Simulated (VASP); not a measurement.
Write the native input for VASP 6.6.1 that does the following.

* Task: single point
* Functional: PBE
* Potentials or basis: VASP PAW PBE potentials, release 64 (Sn_d, Pd)
* Cutoff: 520 eV
* k mesh: 2 × 2 × 2
* Occupations: methfessel-paxton, width 0.15 eV
* Spin: no spin polarisation
* Dipole correction: no
* Further INCAR settings: LREAL = Auto; ALGO = Fast; EDIFF = 1e-07; NBANDS = 102

The structure of Sn7Pd8 (a cell with a defect) lies in POSCAR:

```
Sn7Pd8
1.0
    6.3845053100      0.0000000000      0.0000000000
    0.0000000000      7.8111538800      0.0000000000
    0.0000000000      0.0000000000      6.1922618800
Sn Pd
7 8
Direct
    0.5978099813      0.1330076217      0.1474172149
    0.9298638989      0.1244370569      0.7104980515
    0.0833886063      0.3832650138      0.2946033348
    0.3815319875      0.3573748569      0.8193576270
    0.5781282685      0.6473265125      0.2008132124
    0.1117449145      0.8613130791      0.3428241636
    0.7101749908      0.6607854716      0.7105775055
    0.1892848296      0.1058910134      0.0381170895
    0.3130137580      0.1414758968      0.4907441027
    0.6955779319      0.3549186257      0.4869818264
    0.8105196485      0.4021804010      0.9688483976
    0.1941835647      0.6331979981     -0.0003378410
    0.3126397274      0.6045275861      0.5268370530
    0.6891075794      0.9291497916      0.4717486206
    0.8406743733      0.8737669370      1.0090096513
```

These files were run (other wordings do the same):

INCAR

```
SYSTEM = Sn7Pd8
ALGO = Fast
EDIFF = 1E-7
ENCUT = 520
GGA = PE
ISIF = 2
ISMEAR = 1
LASPH = .TRUE.
LCHARG = .TRUE.
LELF = .TRUE.
LREAL = Auto
LVHAR = .TRUE.
LWAVE = .FALSE.
NBANDS = 102
NELM = 100
PREC = Accurate
SIGMA = 0.15
```

KPOINTS

```
k-points
0
G
  2 2 2
  0 0 0
```

Potentials or basis: VASP PAW PBE potentials, release 64 (Sn_d, Pd).

Command:

```console
$ cat potpaw_PBE.64/Sn_d/POTCAR potpaw_PBE.64/Pd/POTCAR > POTCAR
$ mpirun -np 1 vasp_std > vasp.out
```

It gave:

- Pressure: 1.6 GPa
- Largest force: 0.407 eV/Å
- Band gap on the k mesh: none (metal or under the smearing width)

Caveat: the k mesh is coarse (spacing up to 0.51 Å⁻¹), so the values aren't converged.

Wall time 4.7 min on 1 thread of AMD EPYC 9R45 96-Core Processor (Zen 5) (shared host), peak memory 0.41 GiB.
